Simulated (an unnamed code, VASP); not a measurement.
# SnS in two plane-wave programs, part 2 of 2

Wanted: the spread between two codes on one cell, functional and k mesh. Of the first pair: The structure shown is the end of the unnamed-code relaxation below.

VASP 6.6.1 and the unnamed code.

So far. Step 3 (VASP: single point, PBEsol with D3(BJ), cell relaxed in …): The run ends at a pressure of 5.02 GPa, with forces up to 0.0051 eV/Å.

## 5. The unnamed code: relaxation, PBEsol with D3(BJ)

Level of this step: the unnamed code beside VASP: Kohn-Sham DFT, plane waves, PBEsol with D3(BJ) (unnamed code).

The two programs are compared at the cell with which this relaxation starts, whose forces are those of its first step. The cell compared in this pair holds 175.49 Å³, against 163.08 Å³ for the pair before.

The structure compared here is the start of the unnamed-code relaxation; VASP solves that cell, so the two are compared at the walk's first step.

Contents of input.yaml:

```yaml
crystal:
  lattice:
    - [10.9413537296, 0.0, 0.0]
    - [0.0, 3.9836872925, 0.0]
    - [0.0, 0.0, 4.0261124431]
  atoms:
    - { symbol: S, position: [0.8584698517, 0.25, 0.4918904055] }
    - { symbol: S, position: [0.6415301483, 0.75, 0.9918904055] }
    - { symbol: S, position: [0.3584698517, 0.25, 0.0081095945] }
    - { symbol: S, position: [0.1415301483, 0.75, 0.5081095945] }
    - { symbol: Sn, position: [0.1170556339, 0.25, 0.0247601602] }
    - { symbol: Sn, position: [0.3829443661, 0.75, 0.5247601602] }
    - { symbol: Sn, position: [0.6170556339, 0.25, 0.4752398398] }
    - { symbol: Sn, position: [0.8829443661, 0.75, 0.9752398398] }
kpoints:
  mp_grid: { grid: [4, 8, 8] }
hamiltonian:
  xc: pbesol
  dispersion: d3bj
  pseudopotentials: { kind: paw, paw: { folder: soft_1 }, xc_functional: pbe }
scf:
  occupations: { method: gaussian, width: 0.02 }
output:
  forces: true
  stress: true
  eigenvalues: true
relax:
  adjacent_minimum: "off"
  f_tol: 0.001
  max_steps: 60
  cell: { stress_tol: 0.01, fix: [volume] }
```

Command:

```
> dft run input.yaml --threads 4 --pin off --max-ram 16384MiB --backend cpu --events-out ev --progress --plain --runs-dir out
```

Numbers of over 12 decimals in the logs are rounded to 6 here.

Log:

```text
[...]
Crystal: 8 atoms, lattice volume = 175.486 Å³
Basis set: ecut = 420 eV, 3445 PW (Γ), exchange–correlation on 150×54×54 points (8 copies of the dense FFT grid, shifted against one another)
Bands: 48, of which v1, the nominal top of the filled ones, is band 40 counted from 1 (39 counted from 0)
Symmetry: 8 space group operations
[...]
k-points: 75 of 256
[...]
- [0.0, 0.0, 4.089671]
  atoms:
    - { symbol: S, position: [0.855587, 0.25, 0.476218] }
    - { symbol: S, position: [0.644413, 0.75, 0.976218] }
    - { symbol: S, position: [0.355587, 0.25, 0.023782] }
    - { symbol: S, position: [0.144413, 0.75, 0.523782] }
    - { symbol: Sn, position: [0.117045, 0.25, 0.089462] }
    - { symbol: Sn, position: [0.382955, 0.75, 0.589462] }
    - { symbol: Sn, position: [0.617045, 0.25, 0.410538] }
    - { symbol: Sn, position: [0.882955, 0.75, 0.910538] }
[key lines of the parts left out:]
SCF converged after 8 iterations
Free energy (F): -27345.470450 eV
Fermi energy:    9.975204 eV
P = ⅓ Tr σ = 0.5036 GPa (5.036 kbar)
```

Elapsed: 29 s, on 4 threads of AMD EPYC 9R45 (Zen 5), shared host; peak memory 0.88 GiB.

## 6. VASP: single point, PBEsol with D3(BJ), start cell, pair 2

The same cell, functional, mesh and smearing now go to VASP, with its own data sets.

Contents of INCAR:

```
SYSTEM = SnS
PREC = Accurate
ENCUT = 400
EDIFF = 1E-06
NELM = 120
ISMEAR = 0
SIGMA = 0.02
LREAL = .FALSE.
ALGO = Normal
GGA = PS
IVDW = 12
NBANDS = 49
LORBIT = 11
LWAVE = .FALSE.
LCHARG = .FALSE.
ISIF = 2
LASPH = .TRUE.
GGA_COMPAT = .FALSE.
EFERMI = MIDGAP
KPAR = 2
```

Contents of POSCAR:

```
SnS
1.0
   10.9413540000      0.0000000000      0.0000000000
    0.0000000000      3.9836870000      0.0000000000
    0.0000000000      0.0000000000      4.0261120000
S Sn
4 4
Direct
    0.8584698018      0.2500000000      0.4918904392
    0.6415301068      0.7500000000      0.9918904392
    0.3584698018      0.2500000000      0.0081095608
    0.1415301068      0.7500000000      0.5081095608
    0.1170555765      0.2500000000      0.0247601160
    0.3829443321      0.7500000000      0.5247601160
    0.6170555765      0.2500000000      0.4752398840
    0.8829443321      0.7500000000      0.9752398840
```

Contents of KPOINTS:

```
Automatic mesh
0
Gamma
4 8 8
0 0 0
```

PAW data sets: S and Sn_d (PBE family, release 64).

Command:

```
> mpirun -np 2 vasp_std
```

Log:

```text
[banner, memory and clock lines left out]
running    2 mpi-ranks, on    1 nodes
[...]
[... a notice as in an earlier step ...]

 LDA part: xc-table for (Slater+PW92), standard interpolation
 POSCAR, INCAR and KPOINTS ok, starting setup
[...]
entering main loop
       N       E                     dE             d eps       ncg     rms          rms(c)
DAV:   1     0.826774323123E+03    0.82677E+03   -0.32077E+04  7824   0.195E+03
DAV:   2     0.106345342516E+03   -0.72043E+03   -0.69810E+03  7350   0.563E+02
DAV:   3    -0.296776621940E+02   -0.13602E+03   -0.12953E+03  8818   0.199E+02
DAV:   4    -0.388897245292E+02   -0.92121E+01   -0.90393E+01  8764   0.530E+01
[...]
DAV:  11    -0.381979696342E+02   -0.27925E-04   -0.25379E-04  9611   0.838E-02    0.294E-02
DAV:  12    -0.381979655369E+02    0.40972E-05   -0.35656E-05  9703   0.322E-02    0.101E-02
DAV:  13    -0.381979664064E+02   -0.86951E-06   -0.28721E-06  6769   0.901E-03
   1 F= -.40905990E+02 E0= -.40905957E+02  d E =-.657167E-04
```

Hardware: 2 MPI ranks of Intel Xeon at 2.80GHz (Skylake/Cascade Lake), shared host.

Parts of OUTCAR (step 6):

```text
 Edisp (eV)   -2.70802

  Total      -1.68219    -0.67785    -1.22415     0.00000     0.00000     0.00000
  in kB     -15.35833    -6.18871   -11.17644     0.00000     0.00000     0.00000
  external pressure =      -10.91 kB  Pullay stress =        0.00 kB

 POSITION                                       TOTAL-FORCE (eV/Angst)
 -----------------------------------------------------------------------------------
      9.39282      0.99592      1.98041        -0.283600      0.000000      0.053968
      7.01921      2.98777      3.99346         0.283600     -0.000000      0.053968
      3.92214      0.99592      0.03265        -0.283600      0.000000     -0.053968
      1.54853      2.98777      2.04571         0.283600     -0.000000     -0.053968
      1.28075      0.99592      0.09969         0.385804      0.000000      0.068222
      4.18993      2.98777      2.11274        -0.385804      0.000000      0.068222
      6.75142      0.99592      1.91337         0.385804     -0.000000     -0.068222
      9.66061      2.98777      3.92642        -0.385804      0.000000     -0.068222
 -----------------------------------------------------------------------------------
    total drift:                                0.000580     -0.000000      0.000478

  FREE ENERGIE OF THE ION-ELECTRON SYSTEM (eV)
  ---------------------------------------------------
  free  energy   TOTEN  =       -40.9059895041 eV

  energy  without entropy=      -40.9059237874  energy(sigma->0) =      -40.90595665

[... 1 part as in an earlier step ...]

[... 2 further parts left out ...]
[key lines of the parts left out:]
E-fermi :   7.5884
```

The gap is under twice the smearing width, so the edge states are partly filled and the run can't tell a small gap from a semimetal.

## 7. Differences

What differs besides the data sets and the points named for the pairs above, as far as they apply: the cutoff is 420 eV in the unnamed code and 400 eV in VASP. Total energies have different zeros and are not compared.

Forces (eV/Å; atoms numbered as in POSCAR):

```
atom        unnamed x, y, z           VASP x, y, z
  S1   -0.287, 0.000, 0.055   -0.284, 0.000, 0.054
  S2    0.287, 0.000, 0.055    0.284, 0.000, 0.054
  S3  -0.287, 0.000, -0.055  -0.284, 0.000, -0.054
  S4   0.287, 0.000, -0.055   0.284, 0.000, -0.054
 Sn5    0.389, 0.000, 0.070    0.386, 0.000, 0.068
 Sn6   -0.389, 0.000, 0.070   -0.386, 0.000, 0.068
 Sn7   0.389, 0.000, -0.070   0.386, 0.000, -0.068
 Sn8  -0.389, 0.000, -0.070  -0.386, 0.000, -0.068
```

The forces differ by 2.2 meV/Å r.m.s., which is 1.1 % of the r.m.s. force of 0.199 eV/Å (both taken over all components).

## 8. The unnamed code: relaxation, PBEsol with D3(BJ)

This run makes the geometry at which the two programs are then compared.

The structure compared here is the end of the unnamed-code relaxation.

This is the run of step 5 again, met here at its other cell.

## 9. VASP: single point, PBEsol with D3(BJ), cell relaxed in part, pair 3

The same cell, functional, mesh and smearing now go to VASP, with its own data sets.

INCAR, as its differences from that of step 6:

```diff
@@ -2,3 +2,3 @@
 PREC = Accurate
-ENCUT = 400
+ENCUT = 500
 EDIFF = 1E-06
```

Contents of POSCAR:

```
SnS
1.0
   10.8723571913      0.0000000000      0.0000000000
    0.0000000000      3.9466635683      0.0000000000
    0.0000000000      0.0000000000      4.0896710797
S Sn
4 4
Direct
    0.8555868858      0.2500000000      0.4762179903
    0.6444131142      0.7500000000      0.9762179903
    0.3555868858      0.2500000000      0.0237820097
    0.1444131142      0.7500000000      0.5237820097
    0.1170448137      0.2500000000      0.0894622423
    0.3829551863      0.7500000000      0.5894622423
    0.6170448137      0.2500000000      0.4105377577
    0.8829551863      0.7500000000      0.9105377577
```

KPOINTS is that of step 6.

Command:

```
> mpirun -np 2 vasp_std
```

Log:

```text
[... set-up lines as in an earlier step ...]
 entering main loop
       N       E                     dE             d eps       ncg     rms          rms(c)
DAV:   1     0.901164506502E+03    0.90116E+03   -0.36167E+04  7893   0.222E+03
DAV:   2     0.124444532396E+03   -0.77672E+03   -0.75187E+03  7366   0.636E+02
DAV:   3    -0.275941667182E+02   -0.15204E+03   -0.14446E+03  8664   0.215E+02
DAV:   4    -0.388304867213E+02   -0.11236E+02   -0.11034E+02  8778   0.585E+01
[...]
DAV:  11    -0.382813104137E+02   -0.22157E-04   -0.18426E-04  9969   0.735E-02    0.314E-02
DAV:  12    -0.382813092711E+02    0.11426E-05   -0.29079E-05  9711   0.293E-02    0.813E-03
DAV:  13    -0.382813098662E+02   -0.59514E-06   -0.22150E-06  6400   0.923E-03
   1 F= -.40988487E+02 E0= -.40988487E+02  d E =-.664689E-43
```

From OUTCAR (step 9):

```text
 Edisp (eV)   -2.70718

  Total       0.50820     0.53738     0.57314     0.00000     0.00000     0.00000
  in kB       4.63984     4.90625     5.23278     0.00000     0.00000     0.00000
  external pressure =        4.93 kB  Pullay stress =        0.00 kB

 POSITION                                       TOTAL-FORCE (eV/Angst)
 -----------------------------------------------------------------------------------
      9.30225      0.98667      1.94757         0.002517      0.000000     -0.004483
      7.00629      2.96000      3.99241        -0.002517      0.000000     -0.004483
      3.86607      0.98667      0.09726         0.002517      0.000000      0.004483
      1.57011      2.96000      2.14210        -0.002517      0.000000      0.004483
      1.27255      0.98667      0.36587        -0.005575      0.000000     -0.006242
      4.16363      2.96000      2.41071         0.005575      0.000000     -0.006242
      6.70873      0.98667      1.67896        -0.005575     -0.000000      0.006242
      9.59980      2.96000      3.72380         0.005575     -0.000000      0.006242
 -----------------------------------------------------------------------------------
    total drift:                                0.000000      0.000000     -0.000000

  FREE ENERGIE OF THE ION-ELECTRON SYSTEM (eV)
  ---------------------------------------------------
  free  energy   TOTEN  =       -40.9884868075 eV

  energy  without entropy=      -40.9884868075  energy(sigma->0) =      -40.98848681

[... 1 part as in an earlier step ...]

[... 2 further parts left out ...]
[key lines of the parts left out:]
E-fermi :   7.6610
```

The run ends at a pressure of 0.49 GPa, with forces up to 0.0084 eV/Å.

## 10. Differences

Compared:

| quantity | unnamed code | VASP | difference |
| --- | --- | --- | --- |
| pressure (GPa) | 0.50 | 0.49 | +0.01 |
| gap on the k mesh (eV) | 0.388 | 0.381 | +0.007 |

The largest component of a force difference here is 6 meV/Å. A gap on the mesh is an upper bound, since the band edges may lie between its points.

## 11. Results

| Item | Value |
| --- | --- |
| difference in pressure (single point, PBEsol with D3(BJ), cell relaxed in part, pair 1) | -0.0098 GPa |
| r.m.s. force difference (single point, PBEsol with D3(BJ), start cell, pair 2) | 2.2 meV/Å |
| difference in gap on the k mesh (single point, PBEsol with D3(BJ), cell relaxed in part, pair 3) | 0.0074 eV |

In words: The r.m.s. force difference is 2.2 meV/Å (single point, PBEsol with D3(BJ), start cell, pair 2), within the 12 meV/Å picked in this series as the mark of a large difference. How closely two codes agree says nothing of how well the functional describes the real material.

[Lines on the potential files, build, host, timing and source positions are cut from VASP's logs without a mark.]

[Logs are printed without paths, hosts, clocks, repeated set-up lines and the standing remarks that a program may print on its own settings, such as how far it seeks lower states.]

[Hosts, paths, dates, database ids (printed as entryN), source tags and the programs' standing remarks are cut or masked in the printed files.]

[VASP runs that did not converge can be left out without a line of their own.]
